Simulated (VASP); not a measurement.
# Ga24N23O (a cell with a defect) in VASP: a series of runs

Ga24N23O (a cell with a defect) is run at these levels: PBE; tasks: single point.

Program: VASP 6.6.1. These are calculated values, not measurements. Logs are shortened: lines on timing, memory, paths and dates and some standing lists are left out, and cuts for length are marked.

## 1. The cell of the first run

The cell holds a defect, 48 atoms: a = 8.302 Å, b = 8.302 Å, c = 8.302 Å, α = 84.36°, β = 84.36°, γ = 84.36°.

## 2. Single point, PBE

File INCAR:

```
SYSTEM = Ga24N23O
PREC = Accurate
ENCUT = 520
EDIFF = 1E-6
ISMEAR = 0
SIGMA = 0.01
LREAL = Auto
LASPH = .TRUE.
NELM = 100
ALGO = Normal
ISIF = 2
LWAVE = .FALSE.
LCHARG = .FALSE.
GGA = PE
NELECT = 432.0
NBANDS = 246
```

File KPOINTS:

```
Automatic mesh
0
Gamma
  2 2 2
  0.5 0.5 0.5
```

File POSCAR:

```
Ga24N23O
1.0
   -3.2183708174      5.5743817732      5.2431684262
   -3.2183708173     -5.5743817732      5.2431684262
    6.4367416346      0.0000000001      5.2431684262
Ga O N
24 1 23
Direct
    0.3271731018      0.6605064352      0.4938397685
    0.6669337226      0.4988824559      0.3326898584
    0.9993187007      0.8322193087      0.6672882362
    0.1655491226      0.4993565251      0.8336003893
    0.4988859754      0.8339549029      0.1659853674
    0.1660231917      1.0002670560      0.3322157892
    0.5006215696      0.3326520341      0.6655526420
    0.8337503674      0.6661528693      0.9999885421
    0.8333218754      0.1670837007      0.4994862027
    0.3328195360      0.1666552087      1.0004170340
    0.6665199379      0.9998532712      0.8331866046
    0.9996595782      0.3329929116      0.1663262449
    0.6750367159      0.8347330085      0.4939802774
    0.9995714732      0.6663025631      0.3323679422
    0.3273136107      1.0083700493      0.6680663418
    0.5013996751      0.6606469440      0.8417033826
    0.8335851667      1.0004072935      0.1659967227
    0.5003332436      0.1674505307      0.3327398428
    0.8341171974      0.4994065095      0.6669999102
    0.1660731761      0.8336665769      1.0007838640
    0.1657012756      0.3329048065      0.4996358964
    0.6670739601      0.3326633894      1.0002518333
    0.9993300560      0.1669185000      0.8337406268
    0.3329692298      0.4990346089      0.1662381398
    0.4583524985      0.7916858318      0.6250191651
    0.7910489949      0.6251045623      0.4595181779
    0.1256004275      0.9575382823      0.7918386852
    0.2917712289      0.6261848446      0.9577156616
    0.6242049490      0.9585053519      0.2922670942
    0.2928515112      0.1243823283      0.4584378956
    0.6251720185      0.4589337608      0.7908716156
    0.9583160691      0.7922793011      0.1255353189
    0.9588686522      0.2916494024      0.6256126344
    0.4589459678      0.2922019855      0.1249827358
    0.7915684749      0.1249018082      0.9582351416
    0.1256400248      0.4589733582      0.2923066915
    0.4594479128      0.6261262810      0.2924015436
    0.7920222454      0.4588423000      0.1252141803
    0.1257348769      0.7927812462      0.4594596143
    0.2927929476      0.4590682102      0.6261145795
    0.6247857859      0.7919816099      0.9575945556
    0.2919043669      0.9589153059      0.1253416359
    0.6255819725      0.2920083026      0.4585710336
    0.9586749693      0.6252377002      0.7922486392
    0.9585475136      0.1253555787      0.2921756333
    0.4586482765      0.1242612223      0.7914524526
    0.7909278889      0.9581191193      0.6253149432
    0.1255089667      0.2918808470      0.9586889120
```

Potentials or basis: VASP PAW PBE potentials, release 64 (Ga_d, O, N).

Started as:

```console
cat potpaw_PBE.64/Ga_d/POTCAR potpaw_PBE.64/O/POTCAR potpaw_PBE.64/N/POTCAR > POTCAR
mpirun -np 1 vasp_std > vasp.out
```

OUTCAR:

```text
SYSTEM = Ga24N23O
   PREC = Accurate
   ENCUT = 520
   EDIFF = 1E-6
   ISMEAR = 0
   LREAL = Auto
   LASPH = .TRUE.
   NELM = 100
   ISIF = 2
   GGA = PE
   NELECT = 432.0

 ion  position               nearest neighbor table
   1  0.327  0.661  0.494-  37 1.94  39 1.94  40 1.94  25 2.06
   2  0.667  0.499  0.333-  38 1.96  43 1.96  37 1.97  26 1.98
   3  0.999  0.832  0.667-  44 1.96  39 1.97  27 1.97  47 1.97
   4  0.166  0.499  0.834-  48 1.96  44 1.96  40 1.97  28 1.98
   5  0.499  0.834  0.166-  42 1.96  37 1.97  29 1.97  41 1.97
   6  0.166  0.000  0.332-  45 1.96  42 1.96  39 1.97  30 1.98
[... 40 lines left out ...]
  47  0.791  0.958  0.625-  13 1.95  11 1.97   3 1.97   9 1.98
  48  0.126  0.292  0.959-   4 1.96  10 1.96  12 1.97  23 1.97

  LATTYP: Found a trigonal (rhomboedric) cell.
 ALAT       =     8.3019550720
 COS(alpha) =     0.0982987825

  Lattice vectors:

 A1 = (  -3.2183708174,   5.5743817732,   5.2431684262)
 A2 = (  -3.2183708173,  -5.5743817732,   5.2431684262)
 A3 = (   6.4367416346,   0.0000000001,   5.2431684262)

Analysis of symmetry for initial positions (statically):
=====================================================================
 Subroutine PRICEL returns:
 Original cell was already a primitive cell.

 Routine SETGRP: Setting up the symmetry group for a
 trigonal (rhombohedral) supercell.

 Subroutine GETGRP returns: Found  3 space group operations
 (whereof  1 operations were pure point group operations)
 out of a pool of 12 trial point group operations.

The static configuration has the point symmetry C_1 .
 The point group associated with its full space group is C_3 .

Analysis of symmetry for dynamics (positions and initial velocities):
=====================================================================
 Subroutine PRICEL returns:
 Original cell was already a primitive cell.

 Routine SETGRP: Setting up the symmetry group for a
 trigonal (rhombohedral) supercell.

 Subroutine GETGRP returns: Found  3 space group operations
 (whereof  1 operations were pure point group operations)
 out of a pool of 12 trial point group operations.

The dynamic configuration has the point symmetry C_1 .
 The point group associated with its full space group is C_3 .

 Subroutine INISYM returns: Found  3 space group operations
 (whereof  1 operations are pure point group operations),
 and found     1 'primitive' translations

----------------------------------------------------------------------------------------

                                     Primitive cell

  volume of cell :     564.3881

  direct lattice vectors                    reciprocal lattice vectors
    -3.218370817  5.574381773  5.243168426    -0.051786036  0.089696045  0.063574790
    -3.218370817 -5.574381773  5.243168426    -0.051786036 -0.089696045  0.063574790
     6.436741635  0.000000000  5.243168426     0.103572072  0.000000000  0.063574790

  length of vectors
     8.301955072  8.301955072  8.301955072     0.121527478  0.121527478  0.121527478

  position of ions in fractional coordinates (direct lattice)
     0.327173102  0.660506435  0.493839769
     0.666933723  0.498882456  0.332689858
     0.999318701  0.832219309  0.667288236
     0.165549123  0.499356525  0.833600389
     0.498885975  0.833954903  0.165985367
     0.166023192  0.000267056  0.332215789
[... 40 lines left out ...]
     0.790927889  0.958119119  0.625314943
     0.125508967  0.291880847  0.958688912

  ion indices of the primitive-cell ions
   primitive index   ion index
                 1           1
                 2           2
                 3           3
                 4           4
                 5           5
                 6           6
[... 40 lines left out ...]
                47          47
                48          48

----------------------------------------------------------------------------------------

 KPOINTS: Automatic mesh

Automatic generation of k-mesh.
 Grid dimensions read from file:
 generate k-points for:    2    2    2

 Generating k-lattice:

  Cartesian coordinates                     Fractional coordinates (reciprocal lattice)
    -0.025893018  0.044848023  0.031787395     0.500000000 -0.000000000  0.000000000
    -0.025893018 -0.044848023  0.031787395     0.000000000  0.500000000  0.000000000
     0.051786036  0.000000000  0.031787395     0.000000000  0.000000000  0.500000000

  Length of vectors
     0.060763739  0.060763739  0.060763739

  Shift w.r.t. Gamma in fractional coordinates (k-lattice)
     0.500000000  0.500000000  0.500000000

 Subroutine IBZKPT returns following result:
 ===========================================

 Found      2 irreducible k-points:

 Following reciprocal coordinates:
            Coordinates               Weight
  0.250000  0.250000  0.250000      2.000000
 -0.250000  0.250000  0.250000      6.000000
   k-points           NKPTS =      2   k-points in BZ     NKDIM =      2   number of bands    NBANDS=    246
   number of dos      NEDOS =    301   number of ions     NIONS =     48
   total plane-waves  NPLWV = 262144
   dimension x,y,z NGX =    64 NGY =   64 NGZ =   64
   dimension x,y,z NGXF=   128 NGYF=  128 NGZF=  128
   ions per type =              24   1  23
   NGX,Y,Z   is equivalent  to a cutoff of  12.82, 12.82, 12.82 a.u.
   NGXF,Y,Z  is equivalent  to a cutoff of  25.63, 25.63, 25.63 a.u.
 SYSTEM =  Ga24N23O
   PREC   = accura    normal or accurate (medium, high low for compatibility)
   ISTART =      0    job   : 0-new  1-cont  2-samecut
   ICHARG =      2    charge: 1-file 2-atom 10-const
   ISPIN  =      1    spin polarized calculation?
   LNONCOLLINEAR =      F non collinear calculations
   LSORBIT =      F    spin-orbit coupling
   LASPH  =      T    aspherical Exc in radial PAW
   ENCUT  =  520.0 eV  38.22 Ry    6.18 a.u.  15.44 15.44 15.44*2*pi/ulx,y,z
   NELM   =    100;   NELMIN=  2; NELMDL= -5     # of ELM steps
   EDIFF  = 0.1E-05   stopping-criterion for ELM
   LREAL  =      T    real-space projection
   EDIFFG = 0.1E-04   stopping-criterion for IOM
   NSW    =      0    number of steps for IOM
   IBRION =     -1    ionic relax: 0-MD 1-quasi-New 2-CG
   NFREE  =      0    steps in history (QN), initial steepest desc. (CG)
   ISIF   =      2    stress and relaxation
   ISYM   =      2    0-nonsym 1-usesym 2-fastsym
   POTIM  = 0.5000    time-step for ionic-motion
   TEBEG  =    0.0;   TEEND  =   0.0 temperature during run
   PSTRESS=    0.0 pullay stress
   NELECT =     432.0000    total number of electrons
   NUPDOWN=      -1.0000    fix difference up-down
   EMIN   =  10.00;   EMAX   =-10.00  energy-range for DOS
   EFERMI =   0.00;   METHOD = LEGACY
   ISMEAR =     0;   SIGMA  =   0.01  broadening in eV -4-tet -1-fermi 0-gaus
   EFERMI_NEDOS =   21; number of points for ismear=-14 and -15
   IALGO  =     38    algorithm
   IMIX   =      4    mixing-type and parameters
     AMIX     =   0.40;   BMIX     =  1.00
     AMIX_MAG =   1.60;   BMIX_MAG =  1.00
  volume/ion in A,a.u.               =      11.76        79.35
  Fermi-wavevector in a.u.,A,eV,Ry     =   1.497534  2.829930 30.512550  2.242609
  Thomas-Fermi vector in A             =   2.609410
   LORBIT       =      0    0 simple, 1 ext, 2 COOP (PROOUT), +10 PAW based schemes
   GGA     = PE    functional components
   LHFCALC =     F    Hartree Fock is set to
   AEXX    =    0.0000 exact exchange contribution
   IVDW    =     0    specifies the selected vdW correction
   LEPSILON=     F    determine dielectric tensor
   LRPA    =     F    only Hartree local field effects (RPA)
 non-spin polarized calculation
 Gauss-broadening in eV      SIGMA  =   0.01
  energy-cutoff  :      520.00
  volume of cell :      564.39
 maximum number of plane-waves:     15214
 NGX is ok and might be reduce to    64
   NGX = 31   NGY = 31   NGZ = 31

 number of electron     432.0000041 magnetization

 Free energy of the ion-electron system (eV)
  ---------------------------------------------------
  ext. energy  EPLUGINS =         0.00000000
  ---------------------------------------------------
  free energy    TOTEN  =      -297.14415216 eV

  energy without entropy =     -297.14415216  energy(sigma->0) =     -297.14415216

 E-fermi :   4.8648     XC(G=0): -11.4847

 val. band max:        4.7903219827   @ k =   0.2500   0.2500   0.2500
 cond. band min:       7.7496627624   @ k =   0.2500   0.2500   0.2500
 fundamental gap:      2.9593407797
 Fermi energy:         4.8648063604

 k-point     1 :       0.2500    0.2500    0.2500
  band No.  band energies     occupation
      1     -13.8063      2.00000
      2     -10.5476      2.00000
      3     -10.1973      2.00000
      4     -10.1730      2.00000
      5     -10.1346      2.00000
      6     -10.0071      2.00000
[... 220 lines left out ...]
    227      10.0660      0.00000
    228      10.1081      0.00000

 k-point     2 :      -0.2500    0.2500    0.2500
  band No.  band energies     occupation
      1     -13.8063      2.00000
      2     -10.5145      2.00000
      3     -10.2232      2.00000
      4     -10.1920      2.00000
      5     -10.1414      2.00000
      6     -10.0478      2.00000
[... 220 lines left out ...]
    227      10.1137      0.00000
    228      10.2003      0.00000
 [bands above 228 left out]

------------------------ aborting loop because EDIFF is reached ----------------------------------------

  FORCE on cell =-STRESS in cart. coord.  units (eV):
  Direction    XX          YY          ZZ          XY          YZ          ZX
  --------------------------------------------------------------------------------------
  -------------------------------------------------------------------------------------
  Total       -9.1473919     -9.1473919     -9.3681631      0.0000003     -0.0000000      0.0000000
  in kB      -25.9674928    -25.9674928    -26.5942152      0.0000008     -0.0000000      0.0000000
  external PRESSURE =     -26.1764003 kB  Pullay stress =       0.0000000 kB

 VOLUME and BASIS-vectors are now :
 -----------------------------------------------------------------------------
  energy-cutoff  :      520.00
  volume of cell :      564.39
      direct lattice vectors                 reciprocal lattice vectors
    -3.218370817  5.574381773  5.243168426    -0.051786036  0.089696045  0.063574790
    -3.218370817 -5.574381773  5.243168426    -0.051786036 -0.089696045  0.063574790
     6.436741635  0.000000000  5.243168426     0.103572072  0.000000000  0.063574790

 POSITION                                       TOTAL-FORCE (eV/Angst)
 -----------------------------------------------------------------------------------
     -0.00000     -1.85813      7.76786         0.000000     -0.000000     -0.053410
     -1.61059      0.93678      7.85692         0.002195     -0.000687     -0.004050
     -1.59941      0.93148     13.10177         0.002269      0.002413     -0.000010
      3.22576     -1.86077      7.85692        -0.001692     -0.001557     -0.004050
     -3.22117     -1.86780      7.85860         0.000955     -0.003171     -0.000010
      1.60320      0.92399      2.61375        -0.000503      0.002244     -0.004050
[... 40 lines left out ...]
     -1.60409     -0.93199     12.44918         0.005699     -0.000630      0.001002
      4.82752     -0.92742      7.21501        -0.001077      0.000319      0.002428
 -----------------------------------------------------------------------------------
    total drift:                                0.000654      0.000204      0.022079

  FREE ENERGIE OF THE ION-ELECTRON SYSTEM (eV)
  ---------------------------------------------------
  free  energy   TOTEN  =      -297.1441521613 eV

  energy  without entropy=     -297.1441521613  energy(sigma->0) =     -297.14415216
```

It took 13 min on 1 thread of Intel Xeon Platinum 8259CL at 2.50GHz (Skylake/Cascade Lake), shared host; peak memory 0.67 GiB.

What came out:

```yaml
Free_energy: -297.1442 eV
Largest_force: 0.053 eV/Å
```

Forces in eV/Å, atoms in the order of the input:
```
Ga   0.000  0.000 -0.053
Ga   0.002 -0.001 -0.004
Ga   0.002  0.002  0.000
Ga  -0.002 -0.002 -0.004
Ga   0.001 -0.003  0.000
Ga  -0.001  0.002 -0.004
Ga  -0.003  0.001  0.000
Ga  -0.004  0.003  0.000
Ga   0.000 -0.005  0.000
Ga   0.004  0.002  0.000
Ga   0.000  0.000 -0.004
Ga   0.000  0.000 -0.003
Ga  -0.036  0.021  0.010
Ga  -0.005 -0.002 -0.010
Ga   0.000 -0.042  0.010
Ga   0.036  0.021  0.010
Ga  -0.004  0.005 -0.003
Ga   0.003  0.000 -0.003
Ga  -0.001 -0.002 -0.003
Ga  -0.002  0.002 -0.003
Ga   0.004 -0.003 -0.010
Ga   0.006  0.001 -0.003
Ga  -0.002 -0.006 -0.003
Ga   0.001  0.005 -0.010
O    0.000  0.000  0.014
N    0.003 -0.004  0.001
N   -0.003  0.008  0.000
N   -0.005  0.000  0.001
N    0.008 -0.002  0.000
N    0.003  0.004  0.001
N   -0.005 -0.006  0.000
N    0.003  0.000  0.002
N   -0.002  0.002  0.002
N   -0.001 -0.003  0.002
N    0.000  0.000  0.004
N    0.000  0.000  0.006
N    0.003 -0.004  0.012
N    0.000 -0.001  0.002
N    0.001  0.005  0.012
N   -0.005 -0.001  0.012
N   -0.003 -0.005  0.001
N    0.000 -0.001  0.002
N   -0.001  0.001  0.002
N    0.001  0.000  0.002
N    0.001  0.001  0.002
N   -0.002  0.005  0.001
N    0.006 -0.001  0.001
N   -0.001  0.000  0.002
```

Caveat: the cell carries a net charge on a neutralising background, which shifts energy and pressure; the cell is charged against a uniform background, so pressure and absolute levels hang on convention.

(Part 1 of 2 ends here.)
